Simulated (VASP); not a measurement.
# Band gap of BiTeBr at several levels of theory

How does the band gap of BiTeBr depend on the functional? The starting structure is a computed structure from the Materials Project. The atoms were first relaxed with LDA in that cell, in a run that isn't shown, and the relaxed structure is the one below. Meshes and data sets differ where the inputs say so.

Method: Kohn-Sham DFT with plane waves and PAW; 9 levels of theory, named at each step, in VASP 6.6.1.

## 1. The starting structure

The structure is trigonal, space group P3m1 (No. 156). Conventional cell: a = 4.310 Å, b = 4.310 Å, c = 6.808 Å, α = 90.00°, β = 90.00°, γ = 120.00°. Bi has 3 Te at 3.02 Å and 3 Br at 3.07 Å nearest. Nearest to Te lie 3 Bi at 3.02 Å. Nearest to Br lie 3 Bi at 3.07 Å. Farther neighbours and most contacts between anions are not listed.

Structure file:

```cif
data_structure
_symmetry_space_group_name_H-M 'P 1'
_symmetry_Int_Tables_number 1
_cell_length_a 4.3096
_cell_length_b 4.3096
_cell_length_c 6.8078
_cell_angle_alpha 90.000
_cell_angle_beta 90.000
_cell_angle_gamma 120.000
_cell_volume 109.50
loop_
_atom_site_label
_atom_site_type_symbol
_atom_site_fract_x
_atom_site_fract_y
_atom_site_fract_z
_atom_site_occupancy
Bi1 Bi 0.00000 0.00000 0.00437 1
Te2 Te 0.33333 0.66667 0.25636 1
Br3 Br 0.66667 0.33333 0.73927 1
```

## 2. Bands with LDA

LDA, the lowest rung, knows the local density alone.

The input, INCAR:

```
SYSTEM = BiTeBr
PREC = Accurate
ENCUT = 350
EDIFF = 1E-06
NELM = 100
ISMEAR = 0
SIGMA = 0.03
LREAL = .FALSE.
ALGO = Normal
GGA = CA
NBANDS = 27
LORBIT = 11
LWAVE = .FALSE.
LCHARG = .FALSE.
KPAR = 4
LASPH = .TRUE.
```

The input, POSCAR:

```
BiTeBr
1.0
    4.3096251506      0.0000000000      0.0000000000
   -2.1548125753      3.7322448612      0.0000000000
    0.0000000000      0.0000000000      6.8077732200
Bi Te Br
1 1 1
Direct
    0.0000000000      0.0000000000      0.0043667971
    0.3333333333      0.6666666667      0.2563603886
    0.6666666667      0.3333333333      0.7392728142
```

The input, KPOINTS:

```
Automatic mesh
0
Gamma
6 6 4
0 0 0
```

The input, KPOINTS_OPT:

```
Line mode
10
Line-mode
Reciprocal
  0.00000000   0.00000000   0.00000000 GAMMA
  0.50000000   0.00000000   0.00000000 M

  0.50000000   0.00000000   0.00000000 M
  0.33333333   0.33333333   0.00000000 K

  0.33333333   0.33333333   0.00000000 K
  0.00000000   0.00000000   0.00000000 GAMMA

  0.00000000   0.00000000   0.00000000 GAMMA
  0.00000000   0.00000000   0.50000000 A

  0.00000000   0.00000000   0.50000000 A
  0.50000000   0.00000000   0.50000000 L

  0.50000000   0.00000000   0.50000000 L
  0.33333333   0.33333333   0.50000000 H

  0.33333333   0.33333333   0.50000000 H
  0.00000000   0.00000000   0.50000000 A

  0.50000000   0.00000000   0.50000000 L
  0.50000000   0.00000000   0.00000000 M

  0.33333333   0.33333333   0.00000000 K
  0.33333333   0.33333333   0.50000000 H
```

Potentials, in the order of the species: Bi_d, Te and Br (LDA family, release 64).

Launch:

```sh
mpirun -np 4 vasp_std
```

The log of the run:

```text
[banner, memory and clock lines left out]
running    4 mpi-ranks, on    1 nodes
 distrk:  each k-point on    1 cores,    4 groups
 distr:  one band on    1 cores,    1 groups

 POSCAR found type information on POSCAR BiTeBr
 POSCAR found :  3 types and       3 ions
 LDA part: xc-table for (Slater(with rela. corr.)+CA(PZ))
 , standard interpolation
 POSCAR, INCAR and KPOINTS ok, starting setup
 FFT: planning ... GRIDC
 FFT: planning ... GRID_SOFT
 FFT: planning ... GRID
 WAVECAR not read
 entering main loop
       N       E                     dE             d eps       ncg     rms          rms(c)
DAV:   1     0.197337157376E+03    0.19734E+03   -0.97739E+03  1320   0.714E+02
DAV:   2     0.698126454062E+01   -0.19036E+03   -0.18071E+03  1471   0.223E+02
DAV:   3    -0.115656572005E+02   -0.18547E+02   -0.18394E+02  1610   0.801E+01
DAV:   4    -0.120788137375E+02   -0.51316E+00   -0.51281E+00  1522   0.156E+01
DAV:   5    -0.121001119155E+02   -0.21298E-01   -0.21297E-01  1926   0.287E+00    0.506E+00
DAV:   6    -0.118007862015E+02    0.29933E+00   -0.73231E-01  1639   0.399E+00    0.344E+00
DAV:   7    -0.117899298731E+02    0.10856E-01   -0.18871E-01  1592   0.152E+00    0.135E+00
DAV:   8    -0.117866288712E+02    0.33010E-02   -0.15850E-02  1612   0.657E-01    0.406E-01
DAV:   9    -0.117864628170E+02    0.16605E-03   -0.24112E-03  1491   0.235E-01    0.968E-02
DAV:  10    -0.117864460417E+02    0.16775E-04   -0.17029E-04  1897   0.581E-02    0.645E-02
DAV:  11    -0.117864532901E+02   -0.72484E-05   -0.43696E-05  1477   0.260E-02    0.187E-02
DAV:  12    -0.117864530407E+02    0.24950E-06   -0.25400E-06  1484   0.845E-03
   1 F= -.11786453E+02 E0= -.11786453E+02  d E =-.158971E-18
 Start KPOINTS_OPT (optional k-point list driver)
k-point batch [1-24\90]
       N       E                     dE             ncg
DAV:   1    -0.718762343051E+03   -0.13339E+05     1312
DAV:   2    -0.521761432758E+04   -0.44989E+04     1492
DAV:   3    -0.567052835572E+04   -0.45291E+03     1588
DAV:   4    -0.568350200690E+04   -0.12974E+02     1562
DAV:   5    -0.568403520441E+04   -0.53320E+00     1916
DAV:   6    -0.568404876986E+04   -0.13565E-01     1652
DAV:   7    -0.568404907838E+04   -0.30852E-03     1977
DAV:   8    -0.568404908110E+04   -0.27126E-05     1268
DAV:   9    -0.568404908130E+04   -0.20574E-06     1102
[...]
k-point batch [73-90\90]
       N       E                     dE             ncg
DAV:   1     0.166952980748E+04   -0.13290E+05      980
DAV:   2    -0.171235162424E+04   -0.33819E+04     1136
DAV:   3    -0.204085522177E+04   -0.32850E+03     1205
DAV:   4    -0.204977428314E+04   -0.89191E+01     1189
DAV:   5    -0.205014221286E+04   -0.36793E+00     1447
DAV:   6    -0.205015075836E+04   -0.85455E-02     1263
DAV:   7    -0.205015085139E+04   -0.93032E-04     1487
DAV:   8    -0.205015085255E+04   -0.11544E-05      956
DAV:   9    -0.205015085272E+04   -0.16730E-06      855
```

It took 41 s on 4 MPI ranks of Intel Xeon Platinum 8375C at 2.90GHz (Ice Lake), shared host; peak memory 0.78 GiB.

The logs omit lines about the potential files and the build; timing stands in the text.

OUTCAR, selected parts (step 2):

```text
ion  position               nearest neighbor table
   1  0.000  0.000  0.004-   2 3.02   2 3.02   2 3.02   3 3.07   3 3.07   3 3.07
   2  0.333  0.667  0.256-   1 3.02   1 3.02   1 3.02
   3  0.667  0.333  0.739-   1 3.07   1 3.07   1 3.07

  LATTYP: Found a hexagonal cell.
 ALAT       =     4.3096251506
 C/A-ratio  =     1.5796671363

 Subroutine GETGRP returns: Found  6 space group operations
 (whereof  6 operations were pure point group operations)

The static configuration has the point symmetry C_3v.

 Found     24 irreducible k-points:

   k-points           NKPTS =     24   k-points in BZ     NKDIM =     24   number of bands    NBANDS=     27

   dimension x,y,z NGX =    28 NGY =   28 NGZ =   42
   dimension x,y,z NGXF=    56 NGYF=   56 NGZF=   84

   ENCUT  =  350.0 eV  25.72 Ry    5.07 a.u.   6.57  6.57 10.38*2*pi/ulx,y,z

   NELECT =      28.0000    total number of electrons

 k-points in reciprocal lattice and weights: Automatic mesh
   0.00000000  0.00000000  0.00000000       0.007
   0.16666667 -0.00000000  0.00000000       0.042
   0.33333333 -0.00000000  0.00000000       0.042
   0.50000000  0.00000000  0.00000000       0.021
   0.16666667  0.16666667  0.00000000       0.042
   0.33333333  0.16666667  0.00000000       0.083
   0.33333333  0.33333333  0.00000000       0.014
   0.00000000  0.00000000  0.25000000       0.014
   0.16666667 -0.00000000  0.25000000       0.042
[...]
0.33333333  0.16666667  0.50000000       0.083
   0.33333333  0.33333333  0.50000000       0.014

 average (electrostatic) potential at core
       1-107.7448       2 -91.3846       3 -67.9824

 E-fermi :   3.0032

 k-point     1 :       0.0000    0.0000    0.0000
  band No.  band energies     occupation
    ...
     10       1.0514      2.00000
     11       1.0514      2.00000
     12       2.2029      2.00000
     13       2.3440      2.00000
     14       2.3440      2.00000
     15       4.3596      0.00000
     16       5.3053      0.00000
     17       5.3053      0.00000
     18       9.0161      0.00000
     19      10.1585      0.00000
    ...

 k-point     2 :       0.1667   -0.0000    0.0000
  band No.  band energies     occupation
    ...
     10       0.7112      2.00000
     11       0.7639      2.00000
     12       2.0404      2.00000
     13       2.2457      2.00000
     14       2.6434      2.00000
     15       4.6866      0.00000
     16       5.5280      0.00000
     17       5.6117      0.00000
     18       8.9501      0.00000
     19       9.9436      0.00000
    ...

 k-point     3 :       0.3333   -0.0000    0.0000
  band No.  band energies     occupation
    ...
     10      -0.0016      2.00000
     11       0.2988      2.00000
     12       1.5399      2.00000
     13       2.0663      2.00000
     14       2.4100      2.00000
     15       4.8195      0.00000
     16       5.9545      0.00000
     17       6.5305      0.00000
     18       8.0725      0.00000
     19      10.2866      0.00000
    ...

  Total       -1.2184784     -1.2184784     -1.0371023     -0.0000000     -0.0000000      0.0000000
  in kB      -17.8284555    -17.8284555    -15.1746073     -0.0000000     -0.0000000      0.0000000
  external PRESSURE =     -16.9438394 kB  Pullay stress =       0.0000000 kB

  energy-cutoff  :      350.00
  volume of cell :      109.50
      direct lattice vectors                 reciprocal lattice vectors
     4.309625151  0.000000000  0.000000000     0.232038742  0.133967630  0.000000000
    -2.154812575  3.732244861  0.000000000     0.000000000  0.267935261  0.000000000
     0.000000000  0.000000000  6.807773220     0.000000000  0.000000000  0.146890910

 POSITION                                       TOTAL-FORCE (eV/Angst)
 -----------------------------------------------------------------------------------
      0.00000      0.00000      0.02973        -0.000000      0.000000      0.003535
     -0.00000      2.48816      1.74524        -0.000000      0.000000     -0.000230
      2.15481      1.24408      5.03280         0.000000      0.000000     -0.003305
 -----------------------------------------------------------------------------------
    total drift:                                0.000000      0.000000     -0.001283

  FREE ENERGIE OF THE ION-ELECTRON SYSTEM (eV)
  ---------------------------------------------------
  free  energy   TOTEN  =       -11.7864530407 eV

  energy  without entropy=      -11.7864530407  energy(sigma->0) =      -11.78645304

 total charge
# of ion       s       p       d       tot
------------------------------------------
    1        1.622   1.085   9.949  12.656
    2        1.404   1.936   0.022   3.362
    3        1.622   3.186   0.012   4.820
--------------------------------------------------
tot          4.647   6.207   9.983  20.838

[... 3 further parts left out ...]
```

Spin-orbit coupling is off here; with elements this heavy it can split and shift levels by tenths of an eV, and by up to about 1 eV where a band edge is a 6p state.

LDA gives a least gap of 1.095 eV, and a least direct gap of 1.164 eV.

## 3. Bands with PBE

PBE, the usual starting point, adds the gradient of the density.

Edit INCAR of step 2 so:

```diff
@@ -9,3 +9,3 @@
 ALGO = Normal
-GGA = CA
+GGA = PE
 NBANDS = 27
```

POSCAR is that of step 2.

KPOINTS is that of step 2.

KPOINTS_OPT is that of step 2.

PAW data sets: Bi_d, Te and Br (PBE family, release 64).

Launch:

```sh
mpirun -np 4 vasp_std
```

The log of the run:

```text
[banner, memory and clock lines left out]
running    4 mpi-ranks, on    1 nodes
[...]
LDA part: xc-table for (Slater+PW92), standard interpolation
 POSCAR, INCAR and KPOINTS ok, starting setup
[...]
entering main loop
       N       E                     dE             d eps       ncg     rms          rms(c)
DAV:   1     0.198835031554E+03    0.19884E+03   -0.98064E+03  1320   0.715E+02
DAV:   2     0.860759360472E+01   -0.19023E+03   -0.18059E+03  1452   0.223E+02
DAV:   3    -0.994263944270E+01   -0.18550E+02   -0.18395E+02  1596   0.803E+01
DAV:   4    -0.104447320868E+02   -0.50209E+00   -0.50176E+00  1530   0.154E+01
[...]
DAV:  10    -0.101625527612E+02   -0.61303E-04   -0.18870E-04  1859   0.631E-02    0.552E-02
DAV:  11    -0.101626037743E+02   -0.51013E-04   -0.83499E-05  1404   0.381E-02    0.166E-02
DAV:  12    -0.101626042647E+02   -0.49045E-06   -0.47032E-06  1699   0.109E-02
   1 F= -.10162604E+02 E0= -.10162604E+02  d E =-.260456E-11
 Start KPOINTS_OPT (optional k-point list driver)
k-point batch [1-24\90]
       N       E                     dE             ncg
DAV:   1    -0.621576692268E+03   -0.13242E+05     1312
DAV:   2    -0.511483703529E+04   -0.44933E+04     1473
DAV:   3    -0.556692274561E+04   -0.45209E+03     1582
DAV:   4    -0.557964054609E+04   -0.12718E+02     1557
DAV:   5    -0.558016323939E+04   -0.52269E+00     1926
DAV:   6    -0.558017511029E+04   -0.11871E-01     1674
DAV:   7    -0.558017534202E+04   -0.23173E-03     1971
DAV:   8    -0.558017534425E+04   -0.22241E-05     1261
DAV:   9    -0.558017534449E+04   -0.23857E-06     1099
[...]
k-point batch [73-90\90]
       N       E                     dE             ncg
DAV:   1     0.174371441323E+04   -0.13216E+05      980
DAV:   2    -0.163557376996E+04   -0.33793E+04     1139
DAV:   3    -0.196302609546E+04   -0.32745E+03     1205
DAV:   4    -0.197172625766E+04   -0.87002E+01     1208
DAV:   5    -0.197208078096E+04   -0.35452E+00     1447
DAV:   6    -0.197208929917E+04   -0.85182E-02     1285
DAV:   7    -0.197208938915E+04   -0.89982E-04     1479
DAV:   8    -0.197208939021E+04   -0.10605E-05      962
DAV:   9    -0.197208939040E+04   -0.19597E-06      855
```

Elapsed: 46 s, on 4 MPI ranks; peak memory 0.87 GiB; 2.9 min of CPU time.

From OUTCAR (step 3):

```text
  Total        0.9136808      0.9136808      1.0946686      0.0000000      0.0000000      0.0000000
  in kB       13.3687365     13.3687365     16.0169030      0.0000000      0.0000000      0.0000000
  external PRESSURE =      14.2514586 kB  Pullay stress =       0.0000000 kB

 POSITION                                       TOTAL-FORCE (eV/Angst)
 -----------------------------------------------------------------------------------
      0.00000      0.00000      0.02973         0.000000      0.000000     -0.035482
     -0.00000      2.48816      1.74524         0.000000     -0.000000      0.283288
      2.15481      1.24408      5.03280        -0.000000     -0.000000     -0.247805
 -----------------------------------------------------------------------------------
    total drift:                                0.000000     -0.000000     -0.000945

  FREE ENERGIE OF THE ION-ELECTRON SYSTEM (eV)
  ---------------------------------------------------
  free  energy   TOTEN  =       -10.1626042647 eV

  energy  without entropy=      -10.1626042647  energy(sigma->0) =      -10.16260426

[... 2 parts as in an earlier step ...]

[... 1 further part left out ...]
[key lines of the parts left out:]
E-fermi :   3.1277
```

PBE gives a least gap of 1.232 eV, and a least direct gap of 1.299 eV. The least gap is +0.137 eV from that of LDA.

## 4. Bands with r2SCAN

r2SCAN adds the kinetic-energy density, costs more than a GGA and is run with LASPH.

Edit INCAR of step 3 so:

```diff
@@ -9,3 +9,4 @@
 ALGO = Normal
-GGA = PE
+METAGGA = R2SCAN
+LASPH = .TRUE.
 NBANDS = 27
@@ -15,2 +16 @@
 KPAR = 4
-LASPH = .TRUE.
```

POSCAR is that of step 3.

KPOINTS is that of step 3.

KPOINTS_OPT is that of step 3.

Launch:

```sh
mpirun -np 4 vasp_std
```

The log of the run:

```text
[banner, memory and clock lines left out]
running    4 mpi-ranks, on    1 nodes
[...]
|                                                                             |
|               ----> ADVICE to this user running VASP <----                  |
|                                                                             |
|     You enforced a specific xc type in the INCAR file but a different       |
|     [... a line on the potential file left out ...]
|     I HOPE YOU KNOW WHAT YOU ARE DOING!                                     |
|                                                                             |

 LDA part: xc-table for (None), standard interpolation
 POSCAR, INCAR and KPOINTS ok, starting setup
[...]
entering main loop
       N       E                     dE             d eps       ncg     rms          rms(c)
DAV:   1     0.110271218464E+03    0.11027E+03   -0.99490E+03  1312   0.729E+02
DAV:   2    -0.856699185683E+02   -0.19594E+03   -0.18598E+03  1452   0.228E+02
[...]
DAV:  14    -0.988416788103E+02    0.65511E-08   -0.14670E-06   875   0.102E-02
   1 F= -.98841679E+02 E0= -.98841679E+02  d E =-.238416E-15
 Start KPOINTS_OPT (optional k-point list driver)
k-point batch [1-24\90]
       N       E                     dE             ncg
DAV:   1    -0.856409905046E+03   -0.13477E+05     1312
DAV:   2    -0.551650437836E+04   -0.46601E+04     1500
DAV:   3    -0.598033552832E+04   -0.46383E+03     1574
DAV:   4    -0.599309795797E+04   -0.12762E+02     1586
DAV:   5    -0.599364728777E+04   -0.54933E+00     1950
DAV:   6    -0.599365887421E+04   -0.11586E-01     1641
DAV:   7    -0.599365905136E+04   -0.17714E-03     1971
DAV:   8    -0.599365905375E+04   -0.23993E-05     1273
DAV:   9    -0.599365905397E+04   -0.21802E-06     1136
[...]
k-point batch [73-90\90]
       N       E                     dE             ncg
DAV:   1     0.156548087372E+04   -0.13394E+05      980
DAV:   2    -0.193768489346E+04   -0.35032E+04     1139
DAV:   3    -0.227435572310E+04   -0.33667E+03     1208
DAV:   4    -0.228313378176E+04   -0.87781E+01     1181
DAV:   5    -0.228350852873E+04   -0.37475E+00     1479
DAV:   6    -0.228351435039E+04   -0.58217E-02     1242
DAV:   7    -0.228351444629E+04   -0.95905E-04     1511
DAV:   8    -0.228351444707E+04   -0.77790E-06      911
```

Run time: 2.4 min. Hardware: 4 MPI ranks; peak memory 0.91 GiB; 9.6 min of CPU time.

From OUTCAR (step 4):

```text
  Total        0.3746319      0.3746319      0.5426074      0.0000000     -0.0000000      0.0000000
  in kB        5.4815148      5.4815148      7.9392890      0.0000000     -0.0000000      0.0000000
  external PRESSURE =       6.3007729 kB  Pullay stress =       0.0000000 kB

 POSITION                                       TOTAL-FORCE (eV/Angst)
 -----------------------------------------------------------------------------------
      0.00000      0.00000      0.02973        -0.000000     -0.000000      0.061164
     -0.00000      2.48816      1.74524        -0.000000      0.000000      0.151121
      2.15481      1.24408      5.03280         0.000000      0.000000     -0.212285
 -----------------------------------------------------------------------------------
    total drift:                               -0.000000      0.000000     -0.000903

  FREE ENERGIE OF THE ION-ELECTRON SYSTEM (eV)
  ---------------------------------------------------
  free  energy   TOTEN  =       -98.8416788103 eV

  energy  without entropy=      -98.8416788103  energy(sigma->0) =      -98.84167881

[... 2 parts as in an earlier step ...]

[... 1 further part left out ...]
[key lines of the parts left out:]
E-fermi :   2.9415
```

r2SCAN gives a least gap of 1.527 eV, and a least direct gap of 1.585 eV. The least gap is +0.431 eV from that of LDA.

(Continued in part 2 of 3.)

[Lines on the potential files, build, host, timing and source positions are cut from VASP's logs without a mark.]

[Logs are printed without paths, hosts, clocks, repeated set-up lines and the standing remarks that a program may print on its own settings, such as how far it seeks lower states.]

[Hosts, paths, dates, database ids (printed as entryN), source tags and the programs' standing remarks are cut or masked in the printed files.]
